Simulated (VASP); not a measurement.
# MnBr2 (P-3m1) in VASP: single point with PBE

Aim: the single point of MnBr2 with PBE.

All numbers are computed with VASP 6.6.1; they aren't measurements. Logs are shortened: lines on timing, memory, paths and dates and some standing lists are left out, and cuts for length are marked.

### 1 The crystal as given

It takes space group P-3m1 (No. 164, trigonal). The conventional cell has a = 3.881 Å, b = 3.881 Å, c = 6.289 Å, α = 90.00°, β = 90.00°, γ = 120.00°. Mn (site symmetry -3m) is surrounded by 6 Br at 2.74 Å. Around Br (site symmetry 3m) lie 3 Mn at 2.74 Å.

### 2 Single point, PBE

Input file INCAR:

```
SYSTEM = MnBr2
PREC = Accurate ; ENCUT = 520
EDIFF = 1E-6 ; ISMEAR = -1
SIGMA = 0.1 ; LREAL = .False.
LASPH = .True. ; NELM = 100
ALGO = Fast ; ISIF = 2
LWAVE = .False. ; LCHARG = .False.
GGA = PE ; NBANDS = 20
```

Input file KPOINTS:

```
regular mesh
0
Gamma
  10 10 6
  0 0 0
```

Input file POSCAR:

```
MnBr2
1.0
    3.8808690000      0.0000000000      0.0000000000
   -1.9404350000      3.3609340000      0.0000000000
    0.0000000000      0.0000000000      6.2886340000
Mn Br
1 2
Direct
    0.0000000000      0.0000000000      0.0000000000
    0.3333300000      0.6666700000      0.2500000000
    0.6666700000      0.3333300000      0.7500000000
```

Potentials or basis: VASP PAW PBE potentials, release 64 (Mn_pv, Br).

Launch:

```bash
$ cat potpaw_PBE.64/Mn_pv/POTCAR potpaw_PBE.64/Br/POTCAR > POTCAR
$ mpirun -np 1 vasp_std > vasp.out
```

OUTCAR:

```text
SYSTEM = MnBr2
   PREC = Accurate
   ENCUT = 520
   EDIFF = 1E-6
   ISMEAR = -1
   LREAL = .False.
   LASPH = .True.
   NELM = 100
   ISIF = 2
   GGA = PE

 ion  position               nearest neighbor table
   1  0.000  0.000  0.000-   2 2.74   3 2.74   3 2.74   2 2.74   3 2.74   2 2.74
   2  0.333  0.667  0.250-   1 2.74   1 2.74   1 2.74
   3  0.667  0.333  0.750-   1 2.74   1 2.74   1 2.74

  LATTYP: Found a hexagonal cell.
 ALAT       =     3.8808690000
 C/A-ratio  =     1.6204190350

  Lattice vectors:

 A1 = (   3.8808690000,   0.0000000000,   0.0000000000)
 A2 = (  -1.9404350000,   3.3609340000,   0.0000000000)
 A3 = (   0.0000000000,   0.0000000000,   6.2886340000)

Analysis of symmetry for initial positions (statically):
=====================================================================
 Subroutine PRICEL returns:
 Original cell was already a primitive cell.

 Routine SETGRP: Setting up the symmetry group for a
 hexagonal supercell.

 Subroutine GETGRP returns: Found  4 space group operations
 (whereof  4 operations were pure point group operations)
 out of a pool of 24 trial point group operations.

The static configuration has the point symmetry C_2h.

Analysis of symmetry for dynamics (positions and initial velocities):
=====================================================================
 Subroutine PRICEL returns:
 Original cell was already a primitive cell.

 Routine SETGRP: Setting up the symmetry group for a
 hexagonal supercell.

 Subroutine GETGRP returns: Found  4 space group operations
 (whereof  4 operations were pure point group operations)
 out of a pool of 24 trial point group operations.

The dynamic configuration has the point symmetry C_2h.

 Subroutine INISYM returns: Found  4 space group operations
 (whereof  4 operations are pure point group operations),
 and found     1 'primitive' translations

----------------------------------------------------------------------------------------

                                     Primitive cell

  volume of cell :      82.0248

  direct lattice vectors                    reciprocal lattice vectors
     3.880869000  0.000000000  0.000000000     0.257674248  0.148768208  0.000000000
    -1.940435000  3.360934000  0.000000000     0.000000000  0.297536340  0.000000000
     0.000000000  0.000000000  6.288634000     0.000000000  0.000000000  0.159017046

  length of vectors
     3.880869000  3.880871724  6.288634000     0.297536548  0.297536340  0.159017046

  position of ions in fractional coordinates (direct lattice)
     0.000000000  0.000000000  0.000000000
     0.333330000  0.666670000  0.250000000
     0.666670000  0.333330000  0.750000000

  ion indices of the primitive-cell ions
   primitive index   ion index
                 1           1
                 2           2
                 3           3

----------------------------------------------------------------------------------------

 KPOINTS: regular mesh

Automatic generation of k-mesh.
 Grid dimensions read from file:
 generate k-points for:   10   10    6

 Generating k-lattice:

  Cartesian coordinates                     Fractional coordinates (reciprocal lattice)
     0.025767425  0.014876821  0.000000000     0.100000000  0.000000000  0.000000000
     0.000000000  0.029753634  0.000000000     0.000000000  0.100000000  0.000000000
     0.000000000  0.000000000  0.026502841     0.000000000  0.000000000  0.166666667

  Length of vectors
     0.029753655  0.029753634  0.026502841

  Shift w.r.t. Gamma in fractional coordinates (k-lattice)
     0.000000000  0.000000000  0.000000000

 Subroutine IBZKPT returns following result:
 ===========================================

 Found    172 irreducible k-points:

 Following reciprocal coordinates:
            Coordinates               Weight
  0.000000  0.000000  0.000000      1.000000
  0.100000 -0.000000  0.000000      4.000000
 -0.100000  0.100000  0.000000      2.000000
  0.200000 -0.000000  0.000000      4.000000
 -0.200000  0.200000  0.000000      2.000000
  0.300000  0.000000  0.000000      4.000000
[... 16 lines left out ...]
  0.200000  0.200000  0.000000      2.000000
 -0.200000  0.400000  0.000000      4.000000
 [... further k-points ...]
   k-points           NKPTS =    172   k-points in BZ     NKDIM =    172   number of bands    NBANDS=     20
   number of dos      NEDOS =    301   number of ions     NIONS =      3
   total plane-waves  NPLWV =  43200
   dimension x,y,z NGX =    30 NGY =   30 NGZ =   48
   dimension x,y,z NGXF=    60 NGYF=   60 NGZF=   96
   ions per type =               1   2
   NGX,Y,Z   is equivalent  to a cutoff of  12.85, 12.85, 12.69 a.u.
   NGXF,Y,Z  is equivalent  to a cutoff of  25.70, 25.70, 25.38 a.u.
 SYSTEM =  MnBr2
   PREC   = accura    normal or accurate (medium, high low for compatibility)
   ISTART =      0    job   : 0-new  1-cont  2-samecut
   ICHARG =      2    charge: 1-file 2-atom 10-const
   ISPIN  =      1    spin polarized calculation?
   LNONCOLLINEAR =      F non collinear calculations
   LSORBIT =      F    spin-orbit coupling
   LASPH  =      T    aspherical Exc in radial PAW
   ENCUT  =  520.0 eV  38.22 Ry    6.18 a.u.   7.22  7.22 11.69*2*pi/ulx,y,z
   NELM   =    100;   NELMIN=  2; NELMDL= -5     # of ELM steps
   EDIFF  = 0.1E-05   stopping-criterion for ELM
   LREAL  =      F    real-space projection
   EDIFFG = 0.1E-04   stopping-criterion for IOM
   NSW    =      0    number of steps for IOM
   IBRION =     -1    ionic relax: 0-MD 1-quasi-New 2-CG
   NFREE  =      0    steps in history (QN), initial steepest desc. (CG)
   ISIF   =      2    stress and relaxation
   ISYM   =      2    0-nonsym 1-usesym 2-fastsym
   POTIM  = 0.5000    time-step for ionic-motion
   TEBEG  =    0.0;   TEEND  =   0.0 temperature during run
   PSTRESS=    0.0 pullay stress
   NELECT =      27.0000    total number of electrons
   NUPDOWN=      -1.0000    fix difference up-down
   EMIN   =  10.00;   EMAX   =-10.00  energy-range for DOS
   EFERMI =   0.00;   METHOD = LEGACY
   ISMEAR =    -1;   SIGMA  =   0.10  broadening in eV -4-tet -1-fermi 0-gaus
   EFERMI_NEDOS =   21; number of points for ismear=-14 and -15
   IALGO  =     68    algorithm
   IMIX   =      4    mixing-type and parameters
     AMIX     =   0.40;   BMIX     =  1.00
     AMIX_MAG =   1.60;   BMIX_MAG =  1.00
  volume/ion in A,a.u.               =      27.34       184.51
  Fermi-wavevector in a.u.,A,eV,Ry     =   1.130354  2.136059 17.384154  1.277699
  Thomas-Fermi vector in A             =   2.267050
   LORBIT       =      0    0 simple, 1 ext, 2 COOP (PROOUT), +10 PAW based schemes
   GGA     = PE    functional components
   LHFCALC =     F    Hartree Fock is set to
   AEXX    =    0.0000 exact exchange contribution
   IVDW    =     0    specifies the selected vdW correction
   LEPSILON=     F    determine dielectric tensor
   LRPA    =     F    only Hartree local field effects (RPA)
 non-spin polarized calculation
 RMM-DIIS sequential band-by-band and
  energy-cutoff  :      520.00
  volume of cell :       82.02
 maximum number of plane-waves:      2228
 NGX is ok and might be reduce to    30
   NGX = 15   NGY = 15   NGZ = 23

 number of electron      26.9999998 magnetization

 Free energy of the ion-electron system (eV)
  ---------------------------------------------------
  ext. energy  EPLUGINS =         0.00000000
  ---------------------------------------------------
  free energy    TOTEN  =       -11.94598827 eV

  energy without entropy =      -11.71122780  energy(sigma->0) =      -11.82860804

 E-fermi :   2.5028     XC(G=0):  -8.7699

 val. band max:        2.4908231087   @ k =   0.3000  -0.3000   0.3333
 cond. band min:       2.8615726119   @ k =   0.0000   0.2000   0.3333
 fundamental gap:      0.3707495032
 Fermi energy:         2.5028138199

 k-point     1 :       0.0000    0.0000    0.0000
  band No.  band energies     occupation
      1     -45.2579      2.00000
      2     -45.2305      2.00000
      3     -45.2305      2.00000
      4     -13.4076      2.00000
      5     -12.8492      2.00000
      6      -2.9236      2.00000
[... 12 lines left out ...]
     19      10.1101      0.00000
     20      10.1101      0.00000

 k-point     2 :       0.1000   -0.0000    0.0000
  band No.  band energies     occupation
      1     -45.2578      2.00000
      2     -45.2309      2.00000
      3     -45.2306      2.00000
      4     -13.3658      2.00000
      5     -12.8339      2.00000
      6      -2.8396      2.00000
[... 12 lines left out ...]
     19       9.5896      0.00000
     20      10.2885      0.00000

 k-point     3 :      -0.1000    0.1000    0.0000
  band No.  band energies     occupation
      1     -45.2578      2.00000
      2     -45.2308      2.00000
      3     -45.2306      2.00000
      4     -13.3658      2.00000
      5     -12.8339      2.00000
      6      -2.8396      2.00000
[... 12 lines left out ...]
     19       9.5897      0.00000
     20      10.2887      0.00000

 k-point     4 :       0.2000   -0.0000    0.0000
  band No.  band energies     occupation
      1     -45.2577      2.00000
      2     -45.2317      2.00000
      3     -45.2308      2.00000
      4     -13.2512      2.00000
      5     -12.7957      2.00000
      6      -2.6067      2.00000
[... 12 lines left out ...]
     19       8.9314      0.00000
     20      10.5450      0.00000

 k-point     5 :      -0.2000    0.2000    0.0000
  band No.  band energies     occupation
      1     -45.2577      2.00000
      2     -45.2317      2.00000
      3     -45.2308      2.00000
      4     -13.2512      2.00000
      5     -12.7957      2.00000
      6      -2.6067      2.00000
[... 12 lines left out ...]
     19       8.9314      0.00000
     20      10.5593      0.00000
[... 353 lines left out ...]
      6      -2.7024      2.00000
[... 12 lines left out ...]
     19       8.9106      0.00000
     20       9.9261      0.00000

 k-point    22 :       0.5000    0.4000    0.0000
  band No.  band energies     occupation
      1     -45.2574      2.00000
      2     -45.2337      2.00000
      3     -45.2316      2.00000
      4     -12.8767      2.00000
      5     -12.7430      2.00000
      6      -2.7024      2.00000
[... 12 lines left out ...]
     19       8.9108      0.00000
     20       9.9165      0.00000

 k-point    23 :       0.2000    0.2000    0.0000
  band No.  band energies     occupation
      1     -45.2575      2.00000
      2     -45.2330      2.00000
      3     -45.2315      2.00000
      4     -13.0177      2.00000
      5     -12.7388      2.00000
      6      -2.2862      2.00000
[... 12 lines left out ...]
     19       9.6643      0.00000
     20       9.7046      0.00000

 k-point    24 :      -0.2000    0.4000    0.0000
  band No.  band energies     occupation
      1     -45.2575      2.00000
      2     -45.2329      2.00000
      3     -45.2315      2.00000
      4     -13.0177      2.00000
      5     -12.7388      2.00000
      6      -2.2862      2.00000
[... 12 lines left out ...]
     19       9.6593      0.00000
     20       9.6835      0.00000

 [... further k-points ...]

------------------------ aborting loop because EDIFF is reached ----------------------------------------

  FORCE on cell =-STRESS in cart. coord.  units (eV):
  Direction    XX          YY          ZZ          XY          YZ          ZX
  --------------------------------------------------------------------------------------
  -------------------------------------------------------------------------------------
  Total       -4.6464951     -4.6469171     -4.5054085     -0.0003579      0.0000112     -0.0000195
  in kB      -90.7592257    -90.7674675    -88.0034029     -0.0069904      0.0002193     -0.0003805
  external PRESSURE =     -89.8433654 kB  Pullay stress =       0.0000000 kB

 VOLUME and BASIS-vectors are now :
 -----------------------------------------------------------------------------
  energy-cutoff  :      520.00
  volume of cell :       82.02
      direct lattice vectors                 reciprocal lattice vectors
     3.880869000  0.000000000  0.000000000     0.257674248  0.148768208  0.000000000
    -1.940435000  3.360934000  0.000000000     0.000000000  0.297536340  0.000000000
     0.000000000  0.000000000  6.288634000     0.000000000  0.000000000  0.159017046

 POSITION                                       TOTAL-FORCE (eV/Angst)
 -----------------------------------------------------------------------------------
      0.00000      0.00000      0.00000         0.000000      0.000000      0.000000
     -0.00002      2.24063      1.57216         0.000024     -0.000014     -1.645304
      1.94045      1.12030      4.71648        -0.000024      0.000014      1.645304
 -----------------------------------------------------------------------------------
    total drift:                                0.000000      0.000000      0.000000

  FREE ENERGIE OF THE ION-ELECTRON SYSTEM (eV)
  ---------------------------------------------------
  free  energy   TOTEN  =       -11.9459882738 eV

  energy  without entropy=      -11.7112277989  energy(sigma->0) =      -11.82860804
```

Run time: 4 min. Hardware: 1 thread of Intel Xeon Platinum 8259CL at 2.50GHz (Skylake/Cascade Lake), shared host; peak memory 0.4 GiB.

Results:

| Property | Result |
| --- | --- |
| Free energy | -11.9460 eV |
| Pressure | -9.0 GPa |
| Largest force | 1.645 eV/Å |
| Band gap on the k mesh | none (metal or under the smearing width) |

Forces in eV/Å, atoms in the order of the input:
```
Mn   0.000  0.000  0.000
Br   0.000  0.000 -1.645
Br   0.000  0.000  1.645
```

Levels at points of the mesh, in eV from the Fermi level:
```tsv
k point	band 10	band 11	band 12	band 13	band 14	band 15	band 16	band 17	band 18	band 19
(0.00, 0.00, 0.00)	-2.27	-2.18	-0.42	-0.42	-0.32	0.63	0.63	2.33	4.29	7.61
(0.50, 0.00, 0.00)	-3.30	-3.24	-0.61	-0.11	-0.04	0.70	0.75	4.04	4.90	6.28
(0.50, 0.50, 0.00)	-3.30	-3.24	-0.61	-0.11	-0.04	0.70	0.75	4.04	4.90	6.28
(0.00, 0.00, 0.50)	-2.39	-2.39	-0.43	-0.43	-0.29	0.72	0.72	3.82	4.22	7.41
(0.50, 0.00, 0.50)	-3.08	-3.05	-0.61	-0.11	-0.04	0.61	0.78	3.63	4.56	6.40
(0.50, 0.50, 0.50)	-3.08	-3.05	-0.61	-0.11	-0.04	0.61	0.78	3.63	4.56	6.40
```

Caveat: the cell's inner coordinates are idealised or old, which leaves forces on the atoms; this functional lacks dispersion, which binds the layers, so the pressure and a relaxed spacing across them are unreliable; an odd number of electrons without spin polarisation forces a metal; a magnetic or distorted state may lie lower; the run has no spin polarisation; semilocal functionals often make such compounds metallic where correlation or magnetic order opens a gap, which also shifts bond lengths.
